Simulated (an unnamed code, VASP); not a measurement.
## Cross-check of KMnF3 between VASP and the unnamed code

One calculation is typed for both programs; each brings its own data sets. How far apart do they land? The cell is taken from a series of runs on this material, whose earlier steps may have relaxed, scaled, displaced or heated it; both programs get it as it stands.

Main program and level: unnamed code; plane waves, with VASP 6.6.1 beside it; PBEsol.

**1. The starting structure**

The structure is cubic, space group Pm-3m (No. 221). Conventional cell: a = 4.165 Å, b = 4.165 Å, c = 4.165 Å, α = 90.00°, β = 90.00°, γ = 90.00°. K has 12 F at 2.94 Å nearest. Nearest to Mn lie 6 F at 2.08 Å. F has 2 Mn at 2.08 Å and 4 K at 2.94 Å nearest. Farther neighbours and most contacts between anions are not listed.

Coordinates:

```cif
data_structure
_symmetry_space_group_name_H-M 'Pm-3m'
_symmetry_Int_Tables_number 221
_cell_length_a 4.1649
_cell_length_b 4.1649
_cell_length_c 4.1649
_cell_angle_alpha 90.000
_cell_angle_beta 90.000
_cell_angle_gamma 90.000
_cell_volume 72.24
loop_
_atom_site_label
_atom_site_type_symbol
_atom_site_symmetry_multiplicity
_atom_site_Wyckoff_symbol
_atom_site_fract_x
_atom_site_fract_y
_atom_site_fract_z
_atom_site_occupancy
K1 K 1 a 0.00000 0.00000 0.00000 1
Mn1 Mn 1 b 0.50000 0.50000 0.50000 1
F1 F 3 c 0.00000 0.50000 0.50000 1
```

**2. The unnamed code: relaxation of cell and atoms, PBEsol, pair 1**

The unnamed code runs on its PAW soft_1 files.

The relaxed volume is the usual yardstick between codes: in a stiff, nearly cubic crystal its relative difference is about their pressure difference at one cell divided by the bulk modulus.

input.yaml reads:

```yaml
crystal:
  lattice:
    - [4.1648504375, 4.1648504375, 0.0]
    - [4.1648504375, 0.0, 4.1648504375]
    - [4.1648504375, 0.0, -4.1648504375]
  atoms:
    - { symbol: K, position: [0.5, 0.25, 0.75] }
    - { symbol: K, position: [0.5, 0.75, 0.25] }
    - { symbol: Mn, position: [0.0, 0.0, 0.0], spin: 4.47 }
    - { symbol: Mn, position: [0.0, 0.5, 0.5], spin: -4.47 }
    - { symbol: F, position: [0.0, 0.25, 0.25] }
    - { symbol: F, position: [0.0, 0.75, 0.75] }
    - { symbol: F, position: [0.5, 0.75, 0.75] }
    - { symbol: F, position: [0.5, 0.25, 0.25] }
    - { symbol: F, position: [0.0, 0.25, 0.75] }
    - { symbol: F, position: [0.0, 0.75, 0.25] }
kpoints:
  mp_grid: { grid: [8, 8, 8] }
hamiltonian:
  xc: pbesol
  pseudopotentials: { kind: paw, paw: { folder: soft_1 }, xc_functional: pbe }
scf:
  occupations: { method: gaussian, width: 0.02 }
output:
  forces: true
  stress: true
  eigenvalues: true
  populations: true
magnetization:
  spin_polarized: true
relax:
  adjacent_minimum: "off"
  f_tol: 0.001
  max_steps: 60
  cell: { stress_tol: 0.01 }
```

Run with:

```bash
$ dft run input.yaml --threads 4 --pin off --max-ram 10240MiB --backend cpu --events-out ev --progress --plain --runs-dir out
```

Numbers of over 12 decimals in the logs are rounded to 6 here.

The log of the run:

```text
Engine: dft, x86_64-unknown-linux-gnu
Pseudopotentials: kind: paw
Pseudopotential: K, paw, valence charge 9, recommended cutoff 420 eV (normal), soft_1/K.paw
Pseudopotential: Mn, paw, valence charge 15, recommended cutoff 420 eV (normal), soft_1/Mn.paw
Pseudopotential: F, paw, valence charge 7, recommended cutoff 420 eV (normal), soft_1/F.paw
Functional definition: PBEsol
  exchange = pbesol_x
  correlation = pbesol_c
Crystal: 10 atoms, lattice volume = 144.487 Å³
Basis set: ecut = 420 eV, 2741 PW (Γ), exchange–correlation on 80×80×80 points (8 copies of the dense FFT grid, shifted against one another)
Bands: 60, of which v1, the nominal top of the filled ones, is band 45 counted from 1 (44 counted from 0)
Symmetry: 48 space group operations
Space group: Fm-3m (ITA 225), of the structure as read, at distance tolerance 5.2e-5 Å
Magnetic group: BNS 225.121 (UNI 1623), of the structure as read, at distance tolerance 5.2e-5 Å
k-points: 29 of 512
Non-local potential: K, projectors of the file, l = 0: 3, l = 1: 2, l = 2: 2
Non-local potential: Mn, projectors of the file, l = 0: 3, l = 1: 2, l = 2: 3, l = 3: 1
Non-local potential: F, projectors of the file, l = 0: 2, l = 1: 2, l = 2: 1
PAW form: soft (Blöchl's): semilocal exchange-correlation on the pseudo side does not see the compensation charge
PAW frozen core: K, regenerated for the run's functional, and the local potential with it (the file was generated under x = pbe(κ = 0.804, μ = 0.219515), c = pbe(β = 0.066725))
PAW frozen core: Mn, regenerated for the run's functional, and the local potential with it (the file was generated under x = pbe(κ = 0.804, μ = 0.219515), c = pbe(β = 0.066725))
PAW frozen core: F, regenerated for the run's functional, and the local potential with it (the file was generated under x = pbe(κ = 0.804, μ = 0.219515), c = pbe(β = 0.066725))
PAW one-centre angular grid: K, 110 points (default); XC on 64 Gauss nodes
PAW one-centre angular grid: Mn, 590 points (default); XC on 64 Gauss nodes
PAW one-centre angular grid: F, 110 points (default); XC on 64 Gauss nodes
Initial density: superposition of atomic densities (chi_scale 0.1, normalization cell, long waves kept (reshape's long-wave potential 0.00 eV rms))
Starting moments: Σ|m| = 8.94 μB on 2 of 10 sites
Starting magnetic order: antiferromagnet; a translation exchanges its spin sublattices: spin-degenerate at every k-point
Initial wavefunctions: pseudopotential atomic-orbital guess
Functional: x = pbesol(κ = 0.804, μ = 0.123457), c = pbesol(β = 0.046)
SCF iter   1: F=—  HF=-15597.587211 eV  |F-HF|=—  |Δ(HF+E_count)|=         —  Δρ=1.43e-1 (↑1.43e-1 ↓1.43e-1)  dr2=1.02e2  dr2_m=2.43e-1  M=0.000 μB ∫|m|=7.942 μB  β_m=0.30  ethr=3.10e-3  ⟨swp⟩=6.9  Hψ=6807  notcnv=0  defer=14
Mixer restart at iter 1: flushing history
preconditioner: auto → Resta (q_TF=auto, 2.521 Å⁻¹)  ε∞=5.2  [insulator: Δε(μ)=1.016 eV  Ē_g=12.677 eV  σ=0.020 eV  W_gap=1.00  n_scr=50 (ndim 8)  ℏωp=25.8 eV  f_vac=0.013  D(μ)=0.00/eV (n_scr^D=0)  ε∞_Penn≈5.2]
spin=Collinear: Resta preconditioning applied to the charge; magnetization (m = ρ↑ − ρ↓) channel mixes plain (no charge-response kernel on spin).
SCF iter   2: F=—  HF=-15583.069297 eV  |F-HF|=—  |Δ(HF+E_count)|=    1.45e1  Δρ=3.94e-2 (↑3.94e-2 ↓3.94e-2)  dr2=8.68e0  dr2_m=4.68e-1  M=0.000 μB ∫|m|=9.019 μB  β_m=0.34  ethr=3.10e-3  ⟨swp⟩=4.0  Hψ=4095  notcnv=0  defer=281
SCF iter   3: F=—  HF=-15581.266218 eV  |F-HF|=—  |Δ(HF+E_count)|=    1.80e0  Δρ=2.01e-2 (↑2.01e-2 ↓2.01e-2)  dr2=2.10e0  dr2_m=1.66e-1  M=0.000 μB ∫|m|=9.205 μB  β_m=0.59  ethr=3.10e-3  ⟨swp⟩=2.4  Hψ=2940  notcnv=0  defer=273
SCF iter   4: F=—  HF=-15580.540099 eV  |F-HF|=—  |Δ(HF+E_count)|=   7.26e-1  Δρ=6.79e-3 (↑6.79e-3 ↓6.79e-3)  dr2=1.58e-1  dr2_m=2.23e-3  M=0.000 μB ∫|m|=9.355 μB  β_m=0.79  ethr=2.33e-3  ⟨swp⟩=3.1  Hψ=3417  notcnv=0  defer=260
SCF iter   5: F=—  HF=-15580.622487 eV  |F-HF|=—  |Δ(HF+E_count)|=         —  Δρ=3.32e-3 (↑3.32e-3 ↓3.32e-3)  dr2=3.16e-2  dr2_m=4.53e-3  M=0.000 μB ∫|m|=9.397 μB  β_m=0.79  ethr=1.76e-4  ⟨swp⟩=3.0  Hψ=3507  notcnv=0  defer=260
Mixer restart at iter 5: flushing history
SCF iter   6: F=—  HF=-15580.618598 eV  |F-HF|=—  |Δ(HF+E_count)|=   3.89e-3  Δρ=1.87e-3 (↑1.87e-3 ↓1.87e-3)  dr2=1.17e-2  dr2_m=8.63e-6  M=0.000 μB ∫|m|=9.387 μB  β_m=0.73  ethr=3.51e-5  ⟨swp⟩=2.0  Hψ=3075  notcnv=0  defer=260
SCF iter   7: F=—  HF=-15580.616510 eV  |F-HF|=—  |Δ(HF+E_count)|=   2.09e-3  Δρ=6.37e-4 (↑6.37e-4 ↓6.37e-4)  dr2=2.10e-3  dr2_m=6.89e-5  M=0.000 μB ∫|m|=9.393 μB  β_m=0.81  ethr=1.30e-5  ⟨swp⟩=2.0  Hψ=2900  notcnv=0  defer=260
SCF iter   8: F=—  HF=-15580.616809 eV  |F-HF|=—  |Δ(HF+E_count)|=   2.99e-4  Δρ=3.09e-4 (↑3.09e-4 ↓3.09e-4)  dr2=3.44e-4  dr2_m=3.58e-5  M=0.000 μB ∫|m|=9.392 μB  β_m=0.73  ethr=2.33e-6  ⟨swp⟩=2.0  Hψ=2582  notcnv=0  defer=260
[...]
Initial wavefunctions: pseudopotential atomic-orbital guess (no wavefunctions were taken with the density)
iter 1 solved again at ethr=1.60e-7 eV; its pass at ethr=3.10e-3 eV (dr2=1.44e-4 eV) is discarded
SCF iter   1: F=—  HF=-15580.616816 eV  |F-HF|=—  |Δ(HF+E_count)|=         —  Δρ=6.38e-7 (↑6.38e-7 ↓6.38e-7)  dr2=1.99e-9  dr2_m=7.08e-11  M=0.000 μB ∫|m|=9.392 μB  β_m=0.65  ethr=1.60e-7  ⟨swp⟩=4.1  Hψ=11362  notcnv=0
eigensolver tolerance schedule: the retry pair's looser diagonalisation over-reported the residual by 72240.84 of it (diagonalisation noise at an unbounded share of the residual, at the tolerance the schedule requests for it); recorded, not acted on — ethr = c·dr2/N_el stays at c = 1.0e-1
preconditioner: auto → Resta (q_TF=auto, 2.521 Å⁻¹)  ε∞=4.0  [insulator: Δε(μ)=2.265 eV  Ē_g=14.858 eV  σ=0.020 eV  W_gap=1.00  n_scr=50 (ndim 8)  ℏωp=25.8 eV  f_vac=0.062  D(μ)=0.00/eV (n_scr^D=0)  ε∞_Penn≈4.0]
spin=Collinear: Resta preconditioning applied to the charge; magnetization (m = ρ↑ − ρ↓) channel mixes plain (no charge-response kernel on spin).
SCF iter   2: F=—  HF=-15580.616817 eV  |F-HF|=—  |Δ(HF+E_count)|=   9.98e-7  Δρ=4.33e-7 (↑4.33e-7 ↓4.33e-7)  dr2=7.76e-10  dr2_m=1.61e-12  M=0.000 μB ∫|m|=9.392 μB  β_m=0.52  ethr=2.21e-12  ⟨swp⟩=3.0  Hψ=4076  notcnv=0
SCF iter   3: F=—  HF=-15580.616817 eV  |F-HF|=—  |Δ(HF+E_count)|=  2.36e-10  Δρ=1.92e-7 (↑1.92e-7 ↓1.92e-7)  dr2=2.85e-10  dr2_m=9.15e-13  M=0.000 μB ∫|m|=9.392 μB  β_m=0.67  ethr=1.00e-12  ⟨swp⟩=2.0  Hψ=2215  notcnv=0
SCF iter   4: F=—  HF=-15580.616817 eV  |F-HF|=—  |Δ(HF+E_count)|=  2.58e-10  Δρ=5.36e-8 (↑5.36e-8 ↓5.36e-8)  dr2=1.37e-11  dr2_m=1.47e-12  M=0.000 μB ∫|m|=9.392 μB  β_m=0.67  ethr=1.00e-12  ⟨swp⟩=2.0  Hψ=2576  notcnv=0
SCF iter   5: F=-15580.616817 eV  HF=-15580.616817 eV  |F-HF|=1.82e-12  |Δ(HF+E_count)|=  1.82e-12  Δρ=2.54e-8 (↑2.54e-8 ↓2.54e-8)  dr2=2.24e-12  dr2_m=1.12e-13  M=0.000 μB ∫|m|=9.392 μB  ethr=1.00e-12  ⟨swp⟩=4.4  Hψ=6656  notcnv=0
SCF 2 converged in 5 iterations: F = -15580.616817 eV  dr2 = 2.24e-12
relax step   2: F+E_penalty+E_count = -15580.61681737 eV  Δ(F+E_penalty+E_count) = -4.147e-10 eV  max|allowed force component| = 3.787e-28 eV/Å  Δτ_max = 0.0000 Å  P = -0.002 GPa  Ω = 144.487 Å³  stress off target by 2.09e-3 GPa  SCF on the basis re-selected at this cell (its energy is not comparable with the rows above)  (5 SCF iters)
basis re-selected at this cell: Δ(F+E_penalty+E_count) = -4.147e-10 eV, ΔP = -0.000 GPa vs the last step (what re-selecting the basis moved, of the pressure what is left beyond the Pulay correction that the steps carried, after the strain that the cell walked since its last selection, with what the two solves' SCF thresholds leave and, on support functions, any second-order correction that the steps lacked; it is no  [...]
SCF converged after 5 iterations
Magnetization: 0.0000 μB (45.0000 up, 45.0000 down)
Absolute magnetization: 9.3990 μB (∫|ρ↑−ρ↓|, with the PAW one-centre terms)
Spin contamination: 4.8658 ħ² per cell (⟨S²⟩ above its minimum at these occupations)
Per-site moments (μB) at R_I (Å): [(-1.3423341637327597e-16, 1.214810), (1.34233416373276e-16, 1.214810), (4.067160, 0.859000), (-4.067160, 0.859000), (2.5784199152973994e-16, 0.859000), (-3.1788158572297372e-16, 0.859000), (-3.366141703525354e-16, 0.859000), (3.3661417035253617e-16, 0.859000), (9.237380831419553e-17, 0.859000), (-2.987726591913346e-17, 0.859000)]
Free energy (F): -15580.616817 eV
Harris-Foulkes:  -15580.616817 eV  (|F-HF|=1.82e-12)
Internal energy: -15580.616817 eV  (E = F + TS)
E sigma→0 (E₀):  -15580.616817 eV
Fermi energy:    7.877487 eV
--- Per-component energies (eV) ---
  E_band       = -1030.116196
  E_kinetic    = 2318.584374
  E_local      = -10331.723675  (includes V_loc(G=0)·N_el)
  E_nonlocal   = 1501.421043
  E_hartree    = 3942.237398
  E_xc         = -933.652423
  E_vxc        = -1186.328187  (∫ρ·V_xc dr)
  E_paw        = -5323.496781  (= ΣΔE_a)
  E_vpaw       = -1216.549000  (= ΣTr[D̂ρ^β])
  E_aug_tail   = 0.004439  (compensation charges beyond the density's cutoff)
  E_ewald      = -6754.800919
  E_core_change = 0.809728  (= ΣΔE_core)
  E_smearing   = -0.000000  (= −TS)
  E_closure    = -0.000000  (closes the sum)
  Σ components = -15580.616817   (vs F -15580.616817, Δ=0.00e0)
--- Forces (eV/Å), atoms counted from 1 ---
  atom   1  K      0.00000000     0.00000000     0.00000000
  atom   2  K      0.00000000    -0.00000000    -0.00000000
  atom   3  Mn    -0.00000000     0.00000000     0.00000000
  atom   4  Mn     0.00000000     0.00000000     0.00000000
  atom   5  F     -0.00000000     0.00000000     0.00000000
  atom   6  F      0.00000000     0.00000000    -0.00000000
  atom   7  F     -0.00000000    -0.00000000    -0.00000000
  atom   8  F     -0.00000000     0.00000000     0.00000000
  atom   9  F     -0.00000000     0.00000000    -0.00000000
  atom  10  F     -0.00000000    -0.00000000     0.00000000
  max |Σ_I F_I| component: 2.79e-27 eV/Å
--- Stress (GPa, compression-positive) ---
       -0.002090       0.000000       0.000000
       -0.000000      -0.002090       0.000000
        0.000000       0.000000      -0.002090
  P = ⅓ Tr σ = -0.0021 GPa (-0.021 kbar)
--- Band table (eV; the first three rows and the last of 58) ---
  k-point 0 ↑: bands = [... 41 lower, 5.3534, 5.3534, 6.5635, 6.5635, 9.0100, 9.5601, 9.5601, 9.5601, ... 11 higher]
  k-point 1 ↑: bands = [... 41 lower, 5.3720, 5.3720, 6.5895, 6.5895, 9.2036, 9.5546, 9.5593, 9.5593, ... 11 higher]
  k-point 2 ↑: bands = [... 41 lower, 5.4141, 5.4141, 6.6530, 6.6530, 9.5430, 9.5570, 9.5570, 9.7323, ... 11 higher]
  k-point 28 ↓: bands = [... 41 lower, 5.4565, 5.5324, 6.4676, 6.6818, 9.5794, 9.5794, 9.6012, 10.2701, ... 11 higher]
--- Relaxed structure (1 steps of the walk, 1 accepted, 1 SCFs on fresh bases) ---
  F+E_penalty+E_count = -15580.61681737 eV   max|allowed force component| = 3.787e-28 eV/Å   (the final SCF, on the basis selected at the relaxed cell)
  cell:  # Å, volume = 144.4868 Å³
    - [4.1648504375, 4.1648504375, 0.0]
    - [4.1648504375, 0.0, 4.1648504375]
    - [4.1648504375, 0.0, -4.1648504375]
  atoms:
    - { symbol: K, position: [0.500000, 0.250000, 0.75] }
    - { symbol: K, position: [0.500000, 0.75, 0.25] }
    - { symbol: Mn, position: [0.0, 0.0, 0.0] }
    - { symbol: Mn, position: [0.0, 0.5, 0.5] }
    - { symbol: F, position: [0.0, 0.250000, 0.250000] }
    - { symbol: F, position: [0.0, 0.75, 0.75] }
    - { symbol: F, position: [0.500000, 0.750000, 0.750000] }
    - { symbol: F, position: [0.500000, 0.250000, 0.250000] }
    - { symbol: F, position: [0.0, 0.250000, 0.750000] }
    - { symbol: F, position: [0.0, 0.75, 0.250000] }
--- Löwdin populations: 10 sites ---
  site symbol       q [e]    m [muB]
     0      K      8.1814     0.0000
     1      K      8.1814     0.0000
     2     Mn     13.6443     4.6268
     3     Mn     13.6443    -4.6268
     4      F      7.6669     0.0000
     5      F      7.6669     0.0000
     6      F      7.6669     0.0000
     7      F      7.6669     0.0000
     8      F      7.6669     0.0000
     9      F      7.6669     0.0000
  spilling = 0.003856 (of n_electrons = 90.000000)
```

Run time: 10 s. Hardware: 4 threads of Intel Xeon Platinum 8375C at 2.90GHz (Ice Lake), shared host; peak memory 0.83 GiB.

(Continued in part 2 of 3.)

[Lines on the potential files, build, host, timing and source positions are cut from VASP's logs without a mark.]

[Logs are printed without paths, hosts, clocks, repeated set-up lines and the standing remarks that a program may print on its own settings, such as how far it seeks lower states.]

[Hosts, paths, dates, database ids (printed as entryN), source tags and the programs' standing remarks are cut or masked in the printed files.]

[VASP runs that did not converge can be left out without a line of their own.]
